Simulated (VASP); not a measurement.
# Ca2Si3 (an interface model) in VASP: single point with PBEsol

Aim: the single point of Ca2Si3 (an interface model) with PBEsol.

Program: VASP 6.6.1. These are calculated values, not measurements. Logs are shortened: lines on timing, memory, paths and dates and some standing lists are left out, and cuts for length are marked.

### 1 The cell of the first run

The cell holds layers of an interface, 10 atoms: a = 3.842 Å, b = 3.842 Å, c = 33.823 Å, α = 90.00°, β = 90.00°, γ = 120.00°.

### 2 Single point, PBEsol

File INCAR:

```
SYSTEM = Ca2Si3
ALGO = Fast ; DIPOL = 0.5 0.5 0.451
EDIFF = 1E-6 ; ENCUT = 520
GGA = PS ; IDIPOL = 3
ISIF = 2 ; ISMEAR = 0
LASPH = .TRUE. ; LCHARG = .FALSE.
LDIPOL = .TRUE. ; LREAL = .FALSE.
LWAVE = .FALSE. ; NBANDS = 43
NELM = 100 ; PREC = Accurate
SIGMA = 0.1
```

File KPOINTS:

```
k-points
0
G
  9 9 1
  0 0 0
```

File POSCAR:

```
Ca2Si3
1.0
    3.8417168283      0.0000000000      0.0000000000
   -1.9208584142      3.3270243675      0.0000000000
    0.0000000000      0.0000000000     33.8234427866
Si Ca
6 4
Direct
    0.3944895631      0.6055104369      0.2244757237
    0.0611319406     -0.0611319406      0.2431083779
    0.0698480205     -0.0698480205      0.3132597284
    0.7364434575      0.2635565425      0.3357345498
    0.7347546031      0.2652453969      0.4053614509
    0.4014068482      0.5985931518      0.4321387115
    0.7348847407      0.2651152593      0.4952947093
    0.4007966302      0.5992033698      0.5914243408
    0.7333668184      0.2666331816      0.6862360937
    0.3995440444      0.6004559556      0.7779869561
```

Potentials or basis: VASP PAW PBE potentials, release 64 (Si, Ca_sv).

On the command line:

```sh
cat potpaw_PBE.64/Si/POTCAR potpaw_PBE.64/Ca_sv/POTCAR > POTCAR
mpirun -np 1 vasp_std > vasp.out
```

OUTCAR:

```text
SYSTEM = Ca2Si3
   EDIFF = 1E-6
   ENCUT = 520
   GGA = PS
   ISIF = 2
   ISMEAR = 0
   LASPH = .TRUE.
   LREAL = .FALSE.
   NELM = 100
   PREC = Accurate

 ion  position               nearest neighbor table
   1  0.394  0.606  0.224-   2 2.31   2 2.31   2 2.31
   2  0.061  0.939  0.243-   1 2.31   1 2.31   1 2.31   3 2.37
   3  0.070  0.930  0.313-   4 2.34   4 2.34   4 2.35   2 2.37
   4  0.736  0.264  0.336-   3 2.34   3 2.34   3 2.35   5 2.36
   5  0.735  0.265  0.405-   4 2.36   6 2.40   6 2.40   6 2.40   7 3.04
   6  0.401  0.599  0.432-   5 2.40   5 2.40   5 2.40   7 3.08   7 3.08   7 3.08
   7  0.735  0.265  0.495-   5 3.04   6 3.08   6 3.08   6 3.08
   8  0.401  0.599  0.591-
   9  0.733  0.267  0.686-
  10  0.400  0.600  0.778-

  LATTYP: Found a hexagonal cell.
 ALAT       =     3.8417168283
 C/A-ratio  =     8.8042519265

  Lattice vectors:

 A1 = (   3.8417168283,   0.0000000000,   0.0000000000)
 A2 = (  -1.9208584142,   3.3270243675,   0.0000000000)
 A3 = (   0.0000000000,   0.0000000000,  33.8234427866)

Analysis of symmetry for initial positions (statically):
=====================================================================
 Subroutine PRICEL returns:
 Original cell was already a primitive cell.

 Routine SETGRP: Setting up the symmetry group for a
 hexagonal supercell.

 Subroutine GETGRP returns: Found  2 space group operations
 (whereof  2 operations were pure point group operations)
 out of a pool of 24 trial point group operations.

The static configuration has the point symmetry C_1h.

Analysis of symmetry for dynamics (positions and initial velocities):
=====================================================================
 Subroutine PRICEL returns:
 Original cell was already a primitive cell.

 Routine SETGRP: Setting up the symmetry group for a
 hexagonal supercell.

 Subroutine GETGRP returns: Found  2 space group operations
 (whereof  2 operations were pure point group operations)
 out of a pool of 24 trial point group operations.

The dynamic configuration has the point symmetry C_1h.

 Subroutine INISYM returns: Found  2 space group operations
 (whereof  2 operations are pure point group operations),
 and found     1 'primitive' translations

----------------------------------------------------------------------------------------

                                     Primitive cell

  volume of cell :     432.3138

  direct lattice vectors                    reciprocal lattice vectors
     3.841716828  0.000000000  0.000000000     0.260300289  0.150284442  0.000000000
    -1.920858414  3.327024367  0.000000000     0.000000000  0.300568884  0.000000000
     0.000000000  0.000000000 33.823442787     0.000000000  0.000000000  0.029565293

  length of vectors
     3.841716828  3.841716828 33.823442787     0.300568884  0.300568884  0.029565293

  position of ions in fractional coordinates (direct lattice)
     0.394489563  0.605510437  0.224475724
     0.061131941  0.938868059  0.243108378
     0.069848020  0.930151980  0.313259728
     0.736443458  0.263556542  0.335734550
     0.734754603  0.265245397  0.405361451
     0.401406848  0.598593152  0.432138712
     0.734884741  0.265115259  0.495294709
     0.400796630  0.599203370  0.591424341
     0.733366818  0.266633182  0.686236094
     0.399544044  0.600455956  0.777986956

  ion indices of the primitive-cell ions
   primitive index   ion index
                 1           1
                 2           2
                 3           3
                 4           4
                 5           5
                 6           6
                 7           7
                 8           8
                 9           9
                10          10

----------------------------------------------------------------------------------------

 KPOINTS: k-points

Automatic generation of k-mesh.
 Grid dimensions read from file:
 generate k-points for:    9    9    1

 Generating k-lattice:

  Cartesian coordinates                     Fractional coordinates (reciprocal lattice)
     0.028922254  0.016698271  0.000000000     0.111111111 -0.000000000  0.000000000
     0.000000000  0.033396543  0.000000000     0.000000000  0.111111111  0.000000000
     0.000000000  0.000000000  0.029565293     0.000000000  0.000000000  1.000000000

  Length of vectors
     0.033396543  0.033396543  0.029565293

  Shift w.r.t. Gamma in fractional coordinates (k-lattice)
     0.000000000  0.000000000  0.000000000

 Subroutine IBZKPT returns following result:
 ===========================================

 Found     25 irreducible k-points:

 Following reciprocal coordinates:
            Coordinates               Weight
  0.000000  0.000000  0.000000      1.000000
  0.111111 -0.000000  0.000000      4.000000
 -0.111111  0.111111  0.000000      2.000000
  0.222222 -0.000000  0.000000      4.000000
 -0.222222  0.222222  0.000000      2.000000
  0.333333  0.000000  0.000000      4.000000
[... 16 lines left out ...]
 -0.222222 -0.444444  0.000000      4.000000
  0.444444  0.333333  0.000000      4.000000
   k-points           NKPTS =     25   k-points in BZ     NKDIM =     25   number of bands    NBANDS=     43
   number of dos      NEDOS =    301   number of ions     NIONS =     10
   total plane-waves  NPLWV = 226800
   dimension x,y,z NGX =    30 NGY =   30 NGZ =  252
   dimension x,y,z NGXF=    60 NGYF=   60 NGZF=  504
   ions per type =               6   4
   NGX,Y,Z   is equivalent  to a cutoff of  12.98, 12.98, 12.39 a.u.
   NGXF,Y,Z  is equivalent  to a cutoff of  25.96, 25.96, 24.77 a.u.
 SYSTEM =  Ca2Si3
   PREC   = accura    normal or accurate (medium, high low for compatibility)
   ISTART =      0    job   : 0-new  1-cont  2-samecut
   ICHARG =      2    charge: 1-file 2-atom 10-const
   ISPIN  =      1    spin polarized calculation?
   LNONCOLLINEAR =      F non collinear calculations
   LSORBIT =      F    spin-orbit coupling
   LASPH  =      T    aspherical Exc in radial PAW
   ENCUT  =  520.0 eV  38.22 Ry    6.18 a.u.   7.14  7.14 62.89*2*pi/ulx,y,z
   NELM   =    100;   NELMIN=  2; NELMDL= -5     # of ELM steps
   EDIFF  = 0.1E-05   stopping-criterion for ELM
   LREAL  =      F    real-space projection
   EDIFFG = 0.1E-04   stopping-criterion for IOM
   NSW    =      0    number of steps for IOM
   IBRION =     -1    ionic relax: 0-MD 1-quasi-New 2-CG
   NFREE  =      0    steps in history (QN), initial steepest desc. (CG)
   ISIF   =      2    stress and relaxation
   ISYM   =      2    0-nonsym 1-usesym 2-fastsym
   POTIM  = 0.5000    time-step for ionic-motion
   TEBEG  =    0.0;   TEEND  =   0.0 temperature during run
   PSTRESS=    0.0 pullay stress
   NELECT =      64.0000    total number of electrons
   NUPDOWN=      -1.0000    fix difference up-down
   EMIN   =  10.00;   EMAX   =-10.00  energy-range for DOS
   EFERMI =   0.00;   METHOD = LEGACY
   ISMEAR =     0;   SIGMA  =   0.10  broadening in eV -4-tet -1-fermi 0-gaus
   EFERMI_NEDOS =   21; number of points for ismear=-14 and -15
   IALGO  =     68    algorithm
   IMIX   =      4    mixing-type and parameters
     AMIX     =   0.40;   BMIX     =  1.00
     AMIX_MAG =   1.60;   BMIX_MAG =  1.00
  volume/ion in A,a.u.               =      43.23       291.74
  Fermi-wavevector in a.u.,A,eV,Ry     =   0.866034  1.636568 10.204580  0.750015
  Thomas-Fermi vector in A             =   1.984365
   LORBIT       =      0    0 simple, 1 ext, 2 COOP (PROOUT), +10 PAW based schemes
   GGA     = PS    functional components
   LHFCALC =     F    Hartree Fock is set to
   AEXX    =    0.0000 exact exchange contribution
   IVDW    =     0    specifies the selected vdW correction
   LEPSILON=     F    determine dielectric tensor
   LRPA    =     F    only Hartree local field effects (RPA)
 non-spin polarized calculation
 RMM-DIIS sequential band-by-band and
 Gauss-broadening in eV      SIGMA  =   0.10
  energy-cutoff  :      520.00
  volume of cell :      432.31
 maximum number of plane-waves:     11697
 NGX is ok and might be reduce to    30
   NGX = 15   NGY = 15   NGZ =125

 dipolmoment           0.000000      0.000000      0.186808 electrons x Angstroem

 number of electron      64.0000003 magnetization

 dipolmoment           0.000000      0.000000     -0.115317 electrons x Angstroem

 Free energy of the ion-electron system (eV)
  ---------------------------------------------------
  ext. energy  EPLUGINS =         0.00000000
  ---------------------------------------------------
  free energy    TOTEN  =       -41.74993472 eV

  energy without entropy =      -41.71280141  energy(sigma->0) =      -41.73136807

 E-fermi :   1.0034     XC(G=0):  -5.9947

 val. band max:        0.9915107080   @ k =  -0.2222   0.4444   0.0000
 cond. band min:       1.0257913984   @ k =   0.2222   0.2222   0.0000
 fundamental gap:      0.0342806904
 Fermi energy:         1.0033555169

 k-point     1 :       0.0000    0.0000    0.0000
  band No.  band energies     occupation
      1     -41.1410      2.00000
      2     -40.8024      2.00000
      3     -40.7295      2.00000
      4     -40.3195      2.00000
      5     -22.2580      2.00000
      6     -22.1145      2.00000
[... 35 lines left out ...]
     42       3.5572      0.00000
     43       3.9343      0.00000

 k-point     2 :       0.1111   -0.0000    0.0000
  band No.  band energies     occupation
      1     -41.1396      2.00000
      2     -40.8010      2.00000
      3     -40.7282      2.00000
      4     -40.3181      2.00000
      5     -22.2557      2.00000
      6     -22.1297      2.00000
[... 35 lines left out ...]
     42       3.6152      0.00000
     43       4.0889      0.00000

 k-point     3 :      -0.1111    0.1111    0.0000
  band No.  band energies     occupation
      1     -41.1396      2.00000
      2     -40.8010      2.00000
      3     -40.7282      2.00000
      4     -40.3181      2.00000
      5     -22.2557      2.00000
      6     -22.1296      2.00000
[... 35 lines left out ...]
     42       3.6030      0.00000
     43       4.1195      0.00000

 k-point     4 :       0.2222   -0.0000    0.0000
  band No.  band energies     occupation
      1     -41.1362      2.00000
      2     -40.7975      2.00000
      3     -40.7247      2.00000
      4     -40.3144      2.00000
      5     -22.2499      2.00000
      6     -22.1679      2.00000
[... 863 lines left out ...]
     42       3.1542      0.00000
     43       3.3561      0.00000

 k-point    23 :      -0.2222   -0.4444    0.0000
  band No.  band energies     occupation
      1     -41.1286      2.00000
      2     -40.7897      2.00000
      3     -40.7172      2.00000
      4     -40.3064      2.00000
      5     -22.2371      2.00000
      6     -22.2227      2.00000
[... 35 lines left out ...]
     42       3.1712      0.00000
     43       3.4897      0.00000

 k-point    24 :       0.4444    0.3333    0.0000
  band No.  band energies     occupation
      1     -41.1286      2.00000
      2     -40.7897      2.00000
      3     -40.7172      2.00000
      4     -40.3064      2.00000
      5     -22.2371      2.00000
      6     -22.2227      2.00000
[... 35 lines left out ...]
     42       3.1700      0.00000
     43       3.3581      0.00000

 [... further k-points ...]

------------------------ aborting loop because EDIFF is reached ----------------------------------------

 vacuum level on the upper side and lower side of the slab       (xc-potential included)        -1.354         0.425

  FORCE on cell =-STRESS in cart. coord.  units (eV):
  Direction    XX          YY          ZZ          XY          YZ          ZX
  --------------------------------------------------------------------------------------
  -------------------------------------------------------------------------------------
  Total       -0.1617469     -0.1837728      0.0923888     -0.0190749     -0.0011574      0.0020046
  in kB       -0.5994425     -0.6810713      0.3423976     -0.0706927     -0.0042893      0.0074293
  external PRESSURE =      -0.3127054 kB  Pullay stress =       0.0000000 kB

 VOLUME and BASIS-vectors are now :
 -----------------------------------------------------------------------------
  energy-cutoff  :      520.00
  volume of cell :      432.31
      direct lattice vectors                 reciprocal lattice vectors
     3.841716828  0.000000000  0.000000000     0.260300289  0.150284442  0.000000000
    -1.920858414  3.327024367  0.000000000     0.000000000  0.300568884  0.000000000
     0.000000000  0.000000000 33.823442787     0.000000000  0.000000000  0.029565293

 POSITION                                       TOTAL-FORCE (eV/Angst)
 -----------------------------------------------------------------------------------
      0.35242      2.01455      7.59254        -0.000117      0.000068     -0.006336
     -1.56858      3.12364      8.22276         0.004033     -0.002328     -0.001821
     -1.51835      3.09464     10.59552        -0.004660      0.002691     -0.001906
      2.32295      0.87686     11.35570         0.000124     -0.000071     -0.001357
      2.31322      0.88248     13.71072        -0.000789      0.000455      0.001772
      0.39228      1.99153     14.61642         0.001319     -0.000762     -0.006411
      2.31397      0.88204     16.75257        -0.000651      0.000376      0.013602
      0.38876      1.99356     20.00401        -0.000175      0.000101     -0.004073
      2.30522      0.88710     23.21087         0.000101     -0.000058      0.004515
      0.38154      1.99773     26.31420         0.000816     -0.000471      0.002014
 -----------------------------------------------------------------------------------
    total drift:                               -0.000115      0.000067     -0.000433

  FREE ENERGIE OF THE ION-ELECTRON SYSTEM (eV)
  ---------------------------------------------------
  free  energy   TOTEN  =       -41.7499347250 eV

  energy  without entropy=      -41.7128014118  energy(sigma->0) =      -41.73136807

 vacuum level on the upper side and lower side of the slab         3.490         5.296
```

It took 27 min on 1 thread of Intel Xeon Platinum 8259CL at 2.50GHz (Skylake/Cascade Lake), shared host; peak memory 0.73 GiB.

Results:

| Item | Value |
| --- | --- |
| Free energy | -41.7499 eV |
| Largest force | 0.014 eV/Å |
| Band gap on the k mesh | zero (bands 32 and 33 overlap by 0.15 eV) |

Forces on the atoms (eV/Å):
```
Si   0.000  0.000 -0.006
Si   0.004 -0.002 -0.002
Si  -0.005  0.003 -0.002
Si   0.000  0.000 -0.001
Si  -0.001  0.000  0.002
Si   0.001 -0.001 -0.006
Ca  -0.001  0.000  0.014
Ca   0.000  0.000 -0.004
Ca   0.000  0.000  0.005
Ca   0.001  0.000  0.002
```

Caveat: the PAW data sets were made with another functional, which shifts forces and pressure a little.

The gap in the log of VASP goes by the Fermi energy; the results here count the filled bands.